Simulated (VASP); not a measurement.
# Band gap of Cs2InAgCl6 at several levels of theory

How does the band gap of Cs2InAgCl6 depend on the functional? The starting structure is a measured crystal structure from the Crystallography Open Database. The atoms were first relaxed with LDA in that cell, in a run that isn't shown, and the relaxed structure is the one below. Meshes and data sets differ where the inputs say so.

Calculated with VASP 6.6.1; Kohn-Sham DFT with plane waves and PAW; 9 levels of theory, named at each step.

## (1) Starting point

Symmetry: Fm-3m, No. 225, cubic system. The conventional cell has a = 10.469 Å, b = 10.469 Å, c = 10.469 Å, α = 90.00°, β = 90.00°, γ = 90.00°. Nearest to Cs lie 12 Cl at 3.70 Å. Nearest to In lie 6 Cl at 2.54 Å. Nearest to Ag lie 6 Cl at 2.69 Å. Nearest to Cl lie 1 In at 2.54 Å and 1 Ag at 2.69 Å and 4 Cs at 3.70 Å. Farther neighbours and most contacts between anions are not listed.

## (2) Bands with LDA

LDA, the lowest rung, knows the local density alone.

INCAR reads:

```
SYSTEM = Cs2InAgCl6
PREC = Accurate
ENCUT = 350
EDIFF = 1E-06
NELM = 100
ISMEAR = 0
SIGMA = 0.03
LREAL = .FALSE.
ALGO = Normal
GGA = CA
NBANDS = 66
LASPH = .TRUE.
LORBIT = 11
LWAVE = .FALSE.
LCHARG = .FALSE.
KPAR = 8
NCORE = 2
```

POSCAR reads:

```
Cs2InAgCl6
1.0
    0.0000000000      5.2345000000      5.2345000000
    5.2345000000      0.0000000000      5.2345000000
    5.2345000000      5.2345000000      0.0000000000
Cs In Ag Cl
2 1 1 6
Direct
    0.7500000000      0.7500000000      0.7500000000
    0.2500000000      0.2500000000      0.2500000000
    0.0000000000      0.0000000000      0.0000000000
    0.5000000000      0.5000000000      0.5000000000
    0.7569838055      0.7569838055      0.2430161945
    0.2430161945      0.2430161945      0.7569838055
    0.7569838055      0.2430161945      0.7569838055
    0.2430161945      0.7569838055      0.7569838055
    0.2430161945      0.7569838055      0.2430161945
    0.7569838055      0.2430161945      0.2430161945
```

KPOINTS reads:

```
Automatic mesh
0
Gamma
4 4 4
0 0 0
```

KPOINTS_OPT reads:

```
Line mode
8
Line-mode
Reciprocal
  0.00000000   0.00000000   0.00000000 GAMMA
  0.50000000   0.00000000   0.50000000 X

  0.50000000   0.00000000   0.50000000 X
  0.50000000   0.25000000   0.75000000 W

  0.50000000   0.25000000   0.75000000 W
  0.37500000   0.37500000   0.75000000 K

  0.37500000   0.37500000   0.75000000 K
  0.00000000   0.00000000   0.00000000 GAMMA

  0.00000000   0.00000000   0.00000000 GAMMA
  0.50000000   0.50000000   0.50000000 L

  0.50000000   0.50000000   0.50000000 L
  0.62500000   0.25000000   0.62500000 U

  0.62500000   0.25000000   0.62500000 U
  0.50000000   0.25000000   0.75000000 W

  0.50000000   0.25000000   0.75000000 W
  0.50000000   0.50000000   0.50000000 L

  0.50000000   0.50000000   0.50000000 L
  0.37500000   0.37500000   0.75000000 K

  0.62500000   0.25000000   0.62500000 U
  0.50000000   0.00000000   0.50000000 X
```

Potentials, in the order of the species: Cs_sv, In_d, Ag and Cl (LDA family, release 64).

On the command line:

```bash
$ mpirun -np 16 vasp_std
```

The log of the run:

```text
[banner, memory and clock lines left out]
running   16 mpi-ranks, on    1 nodes
 distrk:  each k-point on    2 cores,    8 groups
 distr:  one band on    2 cores,    1 groups

 POSCAR found type information on POSCAR CsInAgCl
 POSCAR found :  4 types and      10 ions
 LDA part: xc-table for (Slater(with rela. corr.)+CA(PZ))
 , standard interpolation
 POSCAR, INCAR and KPOINTS ok, starting setup
 FFT: planning ... GRIDC
 FFT: planning ... GRID_SOFT
 FFT: planning ... GRID
 WAVECAR not read
 entering main loop
       N       E                     dE             d eps       ncg     rms          rms(c)
DAV:   1     0.577752161174E+03    0.57775E+03   -0.28330E+04  1064   0.872E+02
DAV:   2     0.339321141143E+02   -0.54382E+03   -0.50821E+03  1218   0.231E+02
DAV:   3    -0.354091152791E+02   -0.69341E+02   -0.68299E+02  1286   0.985E+01
DAV:   4    -0.380125042042E+02   -0.26034E+01   -0.25907E+01  1312   0.209E+01
DAV:   5    -0.381233100132E+02   -0.11081E+00   -0.11076E+00  1552   0.424E+00    0.104E+01
DAV:   6    -0.367306041767E+02    0.13927E+01   -0.23259E+00  1398   0.116E+01    0.726E+00
DAV:   7    -0.366110910190E+02    0.11951E+00   -0.91211E-01  1560   0.517E+00    0.333E+00
DAV:   8    -0.365979953881E+02    0.13096E-01   -0.11437E-01  1420   0.136E+00    0.773E-01
DAV:   9    -0.365965312140E+02    0.14642E-02   -0.45816E-03  1488   0.406E-01    0.210E-01
DAV:  10    -0.365965348277E+02   -0.36138E-05   -0.71358E-04  1594   0.142E-01    0.105E-01
DAV:  11    -0.365965562726E+02   -0.21445E-04   -0.10382E-04  1336   0.338E-02    0.335E-02
DAV:  12    -0.365965570832E+02   -0.81056E-06   -0.10185E-05  1440   0.188E-02    0.125E-02
DAV:  13    -0.365965567892E+02    0.29400E-06   -0.18606E-06  1000   0.533E-03
   1 F= -.36596557E+02 E0= -.36596557E+02  d E =-.531720E-17
 Start KPOINTS_OPT (optional k-point list driver)
k-point batch [1-8\80]
       N       E                     dE             ncg
DAV:   1     0.122308011409E+04   -0.47617E+04     1056
DAV:   2    -0.308476096345E+04   -0.43078E+04     1216
DAV:   3    -0.364702603201E+04   -0.56227E+03     1266
DAV:   4    -0.366968360890E+04   -0.22658E+02     1296
DAV:   5    -0.367060311512E+04   -0.91951E+00     1564
DAV:   6    -0.367062020792E+04   -0.17093E-01     1400
DAV:   7    -0.367062076764E+04   -0.55972E-03     1600
DAV:   8    -0.367062077276E+04   -0.51138E-05     1288
DAV:   9    -0.367062077285E+04   -0.92210E-07      928
[...]
k-point batch [73-80\80]
       N       E                     dE             ncg
DAV:   1     0.113390917559E+04   -0.98981E+04     1056
DAV:   2    -0.314211460891E+04   -0.42760E+04     1224
DAV:   3    -0.367631565542E+04   -0.53420E+03     1282
DAV:   4    -0.369735780631E+04   -0.21042E+02     1320
DAV:   5    -0.369818424259E+04   -0.82644E+00     1504
DAV:   6    -0.369820652803E+04   -0.22285E-01     1472
DAV:   7    -0.369820724109E+04   -0.71306E-03     1584
DAV:   8    -0.369820724806E+04   -0.69732E-05     1368
DAV:   9    -0.369820724818E+04   -0.11849E-06      952
```

Wall time 74 s (16 MPI ranks of AMD EPYC 7R43, shared host); peak memory 4 GiB; 19 min of CPU time.

The logs omit lines about the potential files and the build; timing stands in the text.

From OUTCAR (step 2):

```text
ion  position               nearest neighbor table
   1  0.750  0.750  0.750-
   2  0.250  0.250  0.250-
   3  0.000  0.000  0.000-   5 2.54   6 2.54   7 2.54   8 2.54   9 2.54  10 2.54
   4  0.500  0.500  0.500-   5 2.69   6 2.69   7 2.69   8 2.69   9 2.69  10 2.69
   5  0.757  0.757  0.243-   3 2.54   4 2.69
   6  0.243  0.243  0.757-   3 2.54   4 2.69
   7  0.757  0.243  0.757-   3 2.54   4 2.69
   8  0.243  0.757  0.757-   3 2.54   4 2.69
   9  0.243  0.757  0.243-   3 2.54   4 2.69
  10  0.757  0.243  0.243-   3 2.54   4 2.69

  LATTYP: Found a face centered cubic cell.
 ALAT       =    10.4690000000

 Subroutine GETGRP returns: Found 48 space group operations
 (whereof 48 operations were pure point group operations)

The static configuration has the point symmetry O_h .

 Found      8 irreducible k-points:

   k-points           NKPTS =      8   k-points in BZ     NKDIM =      8   number of bands    NBANDS=     66

   dimension x,y,z NGX =    48 NGY =   48 NGZ =   48
   dimension x,y,z NGXF=    96 NGYF=   96 NGZF=   96

   ENCUT  =  350.0 eV  25.72 Ry    5.07 a.u.  11.29 11.29 11.29*2*pi/ulx,y,z

   NELECT =      84.0000    total number of electrons

 k-points in reciprocal lattice and weights: Automatic mesh
   0.00000000  0.00000000  0.00000000       0.016
   0.25000000  0.00000000  0.00000000       0.125
   0.50000000  0.00000000  0.00000000       0.062
   0.25000000  0.25000000  0.00000000       0.094
   0.50000000  0.25000000  0.00000000       0.375
  -0.25000000  0.25000000  0.00000000       0.188
   0.50000000  0.50000000  0.00000000       0.047
  -0.25000000  0.50000000  0.25000000       0.094

 average (electrostatic) potential at core
       1 -46.9634       2 -46.9634       3 -98.6203       4 -75.8412       5 -96.9958
       6 -96.9958       7 -96.9958       8 -96.9958       9 -96.9958      10 -96.9958

 E-fermi :   1.3593

 k-point     1 :       0.0000    0.0000    0.0000
  band No.  band energies     occupation
    ...
     38       0.2306      2.00000
     39       0.2306      2.00000
     40       0.2306      2.00000
     41       1.1864      2.00000
     42       1.1864      2.00000
     43       1.9056      0.00000
     44       6.0067      0.00000
     45       6.1030      0.00000
     46       6.1030      0.00000
     47       6.1030      0.00000
    ...

 k-point     2 :       0.2500    0.0000    0.0000
  band No.  band energies     occupation
    ...
     38       0.0533      2.00000
     39       0.0533      2.00000
     40       0.1336      2.00000
     41       0.8778      2.00000
     42       0.8778      2.00000
     43       2.6875      0.00000
     44       5.7456      0.00000
     45       6.5407      0.00000
     46       6.7777      0.00000
     47       6.7777      0.00000
    ...

 k-point     3 :       0.5000    0.0000    0.0000
  band No.  band energies     occupation
    ...
     38      -0.0348      2.00000
     39       0.0043      2.00000
     40       0.0043      2.00000
     41       0.6203      2.00000
     42       0.6203      2.00000
     43       3.6962      0.00000
     44       4.8826      0.00000
     45       7.2695      0.00000
     46       7.4763      0.00000
     47       7.4999      0.00000
    ...

  Total       -4.8018374     -4.8018374     -4.8018374      0.0000000      0.0000000      0.0000000
  in kB      -26.8202252    -26.8202252    -26.8202252      0.0000000      0.0000000      0.0000000
  external PRESSURE =     -26.8202252 kB  Pullay stress =       0.0000000 kB

  energy-cutoff  :      350.00
  volume of cell :      286.85
      direct lattice vectors                 reciprocal lattice vectors
     0.000000000  5.234500000  5.234500000    -0.095520107  0.095520107  0.095520107
     5.234500000  0.000000000  5.234500000     0.095520107 -0.095520107  0.095520107
     5.234500000  5.234500000  0.000000000     0.095520107  0.095520107 -0.095520107

 POSITION                                       TOTAL-FORCE (eV/Angst)
 -----------------------------------------------------------------------------------
      7.85175      7.85175      7.85175         0.000000     -0.000000     -0.000000
      2.61725      2.61725      2.61725        -0.000000     -0.000000     -0.000000
      0.00000      0.00000      0.00000         0.000000     -0.000000     -0.000000
      5.23450      5.23450      5.23450         0.000000     -0.000000     -0.000000
      5.23450      5.23450      7.92486         0.000000     -0.000000     -0.009792
      5.23450      5.23450      2.54414         0.000000     -0.000000      0.009792
      5.23450      7.92486      5.23450         0.000000     -0.009792     -0.000000
      7.92486      5.23450      5.23450        -0.009792     -0.000000     -0.000000
      5.23450      2.54414      5.23450         0.000000      0.009792     -0.000000
      2.54414      5.23450      5.23450         0.009792     -0.000000     -0.000000
 -----------------------------------------------------------------------------------
    total drift:                               -0.000000     -0.000000     -0.000000

  FREE ENERGIE OF THE ION-ELECTRON SYSTEM (eV)
  ---------------------------------------------------
  free  energy   TOTEN  =       -36.5965567892 eV

  energy  without entropy=      -36.5965567892  energy(sigma->0) =      -36.59655679

 total charge
# of ion       s       p       d       tot
------------------------------------------
    1        1.836   4.685   0.024   6.545
    2        1.836   4.685   0.024   6.545
    3        0.707   0.580   9.975  11.262
    4        0.216   0.171   9.321   9.708
    5        1.594   3.489   0.000   5.083
    6        1.594   3.489   0.000   5.083
    7        1.594   3.489   0.000   5.083
    8        1.594   3.489   0.000   5.083
    9        1.594   3.489   0.000   5.083
   10        1.594   3.489   0.000   5.083
--------------------------------------------------
tot         14.159  31.057  19.343  64.560

[... 3 further parts left out ...]
```

Spin-orbit coupling is off here; with elements this heavy it can split and shift levels by tenths of an eV. At this level the cell is under a tension of 2.7 GPa, so at these settings it is away from equilibrium.

LDA gives a direct gap of 0.719 eV.

## (3) Bands with PBE

PBE, the usual starting point, adds the gradient of the density.

Changes to INCAR since step 2:

```diff
@@ -9,3 +9,3 @@
 ALGO = Normal
-GGA = CA
+GGA = PE
 NBANDS = 66
```

POSCAR is that of step 2.

KPOINTS is that of step 2.

KPOINTS_OPT is that of step 2.

PAW data sets: Cs_sv, In_d, Ag and Cl (PBE family, release 64).

On the command line:

```bash
$ mpirun -np 16 vasp_std
```

The log of the run:

```text
[banner, memory and clock lines left out]
running   16 mpi-ranks, on    1 nodes
[...]
LDA part: xc-table for (Slater+PW92), standard interpolation
 POSCAR, INCAR and KPOINTS ok, starting setup
[...]
entering main loop
       N       E                     dE             d eps       ncg     rms          rms(c)
DAV:   1     0.592496666055E+03    0.59250E+03   -0.28441E+04  1064   0.872E+02
DAV:   2     0.400958432641E+02   -0.55240E+03   -0.51717E+03  1218   0.232E+02
DAV:   3    -0.306812899579E+02   -0.70777E+02   -0.69759E+02  1286   0.997E+01
DAV:   4    -0.332874700330E+02   -0.26062E+01   -0.25942E+01  1312   0.210E+01
[...]
DAV:  13    -0.318098647948E+02   -0.12602E-05   -0.39871E-06  1344   0.727E-03    0.487E-03
DAV:  14    -0.318098660052E+02   -0.12104E-05   -0.14230E-06   950   0.469E-03    0.300E-03
DAV:  15    -0.318098659555E+02    0.49692E-07   -0.86530E-08   760   0.184E-03
   1 F= -.31809866E+02 E0= -.31809866E+02  d E =-.372977E-24
 Start KPOINTS_OPT (optional k-point list driver)
k-point batch [1-8\80]
       N       E                     dE             ncg
DAV:   1     0.143030825776E+04   -0.45545E+04     1056
DAV:   2    -0.294448772447E+04   -0.43748E+04     1216
DAV:   3    -0.351823374954E+04   -0.57375E+03     1274
DAV:   4    -0.354089124380E+04   -0.22657E+02     1288
DAV:   5    -0.354182050177E+04   -0.92926E+00     1556
DAV:   6    -0.354183963258E+04   -0.19131E-01     1392
DAV:   7    -0.354184008438E+04   -0.45180E-03     1584
DAV:   8    -0.354184009022E+04   -0.58383E-05     1344
DAV:   9    -0.354184009031E+04   -0.88209E-07      912
[...]
k-point batch [73-80\80]
       N       E                     dE             ncg
DAV:   1     0.133996286606E+04   -0.96920E+04     1056
DAV:   2    -0.300248481202E+04   -0.43424E+04     1232
DAV:   3    -0.354555821276E+04   -0.54307E+03     1274
DAV:   4    -0.356652799016E+04   -0.20970E+02     1336
DAV:   5    -0.356733889234E+04   -0.81090E+00     1520
DAV:   6    -0.356736162760E+04   -0.22735E-01     1472
DAV:   7    -0.356736259461E+04   -0.96701E-03     1592
DAV:   8    -0.356736260225E+04   -0.76415E-05     1392
DAV:   9    -0.356736260237E+04   -0.12645E-06      944
```

Run time: 73 s. Hardware: 16 MPI ranks; peak memory 4.7 GiB; 19 min of CPU time.

OUTCAR, selected parts (step 3):

```text
  Total        2.6125326      2.6125326      2.6125326      0.0000000      0.0000000     -0.0000000
  in kB       14.5920631     14.5920631     14.5920631      0.0000000      0.0000000     -0.0000000
  external PRESSURE =      14.5920631 kB  Pullay stress =       0.0000000 kB

 POSITION                                       TOTAL-FORCE (eV/Angst)
 -----------------------------------------------------------------------------------
      7.85175      7.85175      7.85175         0.000000     -0.000000      0.000000
      2.61725      2.61725      2.61725        -0.000000     -0.000000      0.000000
      0.00000      0.00000      0.00000         0.000000     -0.000000      0.000000
      5.23450      5.23450      5.23450         0.000000     -0.000000      0.000000
      5.23450      5.23450      7.92486         0.000000     -0.000000     -0.004328
      5.23450      5.23450      2.54414         0.000000     -0.000000      0.004328
      5.23450      7.92486      5.23450         0.000000     -0.004328      0.000000
      7.92486      5.23450      5.23450        -0.004328     -0.000000      0.000000
      5.23450      2.54414      5.23450         0.000000      0.004328      0.000000
      2.54414      5.23450      5.23450         0.004328     -0.000000      0.000000
 -----------------------------------------------------------------------------------
    total drift:                               -0.000000     -0.000000     -0.000000

  FREE ENERGIE OF THE ION-ELECTRON SYSTEM (eV)
  ---------------------------------------------------
  free  energy   TOTEN  =       -31.8098659555 eV

  energy  without entropy=      -31.8098659555  energy(sigma->0) =      -31.80986596

[... 2 parts as in an earlier step ...]

[... 1 further part left out ...]
[key lines of the parts left out:]
E-fermi :   1.6328
```

PBE gives a direct gap of 0.947 eV. The least gap is +0.228 eV from that of LDA.

## (4) Bands with r2SCAN

r2SCAN adds the kinetic-energy density, costs more than a GGA and is run with LASPH.

Changes to INCAR since step 3:

```diff
@@ -9,5 +9,5 @@
 ALGO = Normal
-GGA = PE
+METAGGA = R2SCAN
+LASPH = .TRUE.
 NBANDS = 66
-LASPH = .TRUE.
 LORBIT = 11
```

POSCAR is that of step 3.

KPOINTS is that of step 3.

KPOINTS_OPT is that of step 3.

On the command line:

```bash
$ mpirun -np 16 vasp_std
```

The log of the run:

```text
[banner, memory and clock lines left out]
running   16 mpi-ranks, on    1 nodes
[...]
|                                                                             |
|               ----> ADVICE to this user running VASP <----                  |
|                                                                             |
|     You enforced a specific xc type in the INCAR file but a different       |
|     [... a line on the potential file left out ...]
|     I HOPE YOU KNOW WHAT YOU ARE DOING!                                     |
|                                                                             |

 LDA part: xc-table for (None), standard interpolation
 POSCAR, INCAR and KPOINTS ok, starting setup
[...]
entering main loop
       N       E                     dE             d eps       ncg     rms          rms(c)
DAV:   1     0.466381358656E+03    0.46638E+03   -0.28865E+04  1064   0.889E+02
DAV:   2    -0.936112057729E+02   -0.55999E+03   -0.52328E+03  1210   0.237E+02
[...]
1 F= -.14686279E+03 E0= -.14686279E+03  d E =-.183277E-17
 Start KPOINTS_OPT (optional k-point list driver)
k-point batch [1-8\80]
       N       E                     dE             ncg
DAV:   1     0.124298389027E+04   -0.47418E+04     1056
DAV:   2    -0.330469263605E+04   -0.45477E+04     1224
DAV:   3    -0.388285251131E+04   -0.57816E+03     1258
DAV:   4    -0.390464780954E+04   -0.21795E+02     1280
DAV:   5    -0.390560926760E+04   -0.96146E+00     1606
DAV:   6    -0.390562223621E+04   -0.12969E-01     1344
DAV:   7    -0.390562283808E+04   -0.60188E-03     1632
DAV:   8    -0.390562284520E+04   -0.71151E-05     1352
DAV:   9    -0.390562284534E+04   -0.14375E-06      936
[...]
k-point batch [73-80\80]
       N       E                     dE             ncg
DAV:   1     0.115006061374E+04   -0.98819E+04     1056
DAV:   2    -0.335650440570E+04   -0.45066E+04     1224
DAV:   3    -0.390872399177E+04   -0.55222E+03     1266
DAV:   4    -0.392907266080E+04   -0.20349E+02     1336
DAV:   5    -0.392992883934E+04   -0.85618E+00     1592
DAV:   6    -0.392994258325E+04   -0.13744E-01     1448
DAV:   7    -0.392994304999E+04   -0.46674E-03     1616
DAV:   8    -0.392994305807E+04   -0.80766E-05     1448
DAV:   9    -0.392994305822E+04   -0.15135E-06      968
```

Elapsed: 2.7 min, on 16 MPI ranks; peak memory 4.9 GiB; 43 min of CPU time.

Parts of OUTCAR (step 4):

```text
  Total        0.3187555      0.3187555      0.3187555      0.0000000      0.0000000     -0.0000000
  in kB        1.7803796      1.7803796      1.7803796      0.0000000      0.0000000     -0.0000000
  external PRESSURE =       1.7803796 kB  Pullay stress =       0.0000000 kB

 POSITION                                       TOTAL-FORCE (eV/Angst)
 -----------------------------------------------------------------------------------
      7.85175      7.85175      7.85175         0.000000      0.000000      0.000000
      2.61725      2.61725      2.61725         0.000000     -0.000000     -0.000000
      0.00000      0.00000      0.00000         0.000000      0.000000      0.000000
      5.23450      5.23450      5.23450         0.000000      0.000000     -0.000000
      5.23450      5.23450      7.92486         0.000000      0.000000      0.115674
      5.23450      5.23450      2.54414         0.000000      0.000000     -0.115674
      5.23450      7.92486      5.23450         0.000000      0.115674      0.000000
      7.92486      5.23450      5.23450         0.115674      0.000000      0.000000
      5.23450      2.54414      5.23450         0.000000     -0.115674      0.000000
      2.54414      5.23450      5.23450        -0.115674      0.000000      0.000000
 -----------------------------------------------------------------------------------
    total drift:                               -0.000000     -0.000000     -0.000000

  FREE ENERGIE OF THE ION-ELECTRON SYSTEM (eV)
  ---------------------------------------------------
  free  energy   TOTEN  =      -146.8627907732 eV

  energy  without entropy=     -146.8627907732  energy(sigma->0) =     -146.86279077

[... 2 parts as in an earlier step ...]

[... 1 further part left out ...]
[key lines of the parts left out:]
E-fermi :   1.3269
```

r2SCAN gives a direct gap of 1.456 eV. The least gap is +0.737 eV from that of LDA.

(Part 1 of 3 ends here.)

[Lines on the potential files, build, host, timing and source positions are cut from VASP's logs without a mark.]

[Logs are printed without paths, hosts, clocks, repeated set-up lines and the standing remarks that a program may print on its own settings, such as how far it seeks lower states.]

[Hosts, paths, dates, database ids (printed as entryN), source tags and the programs' standing remarks are cut or masked in the printed files.]
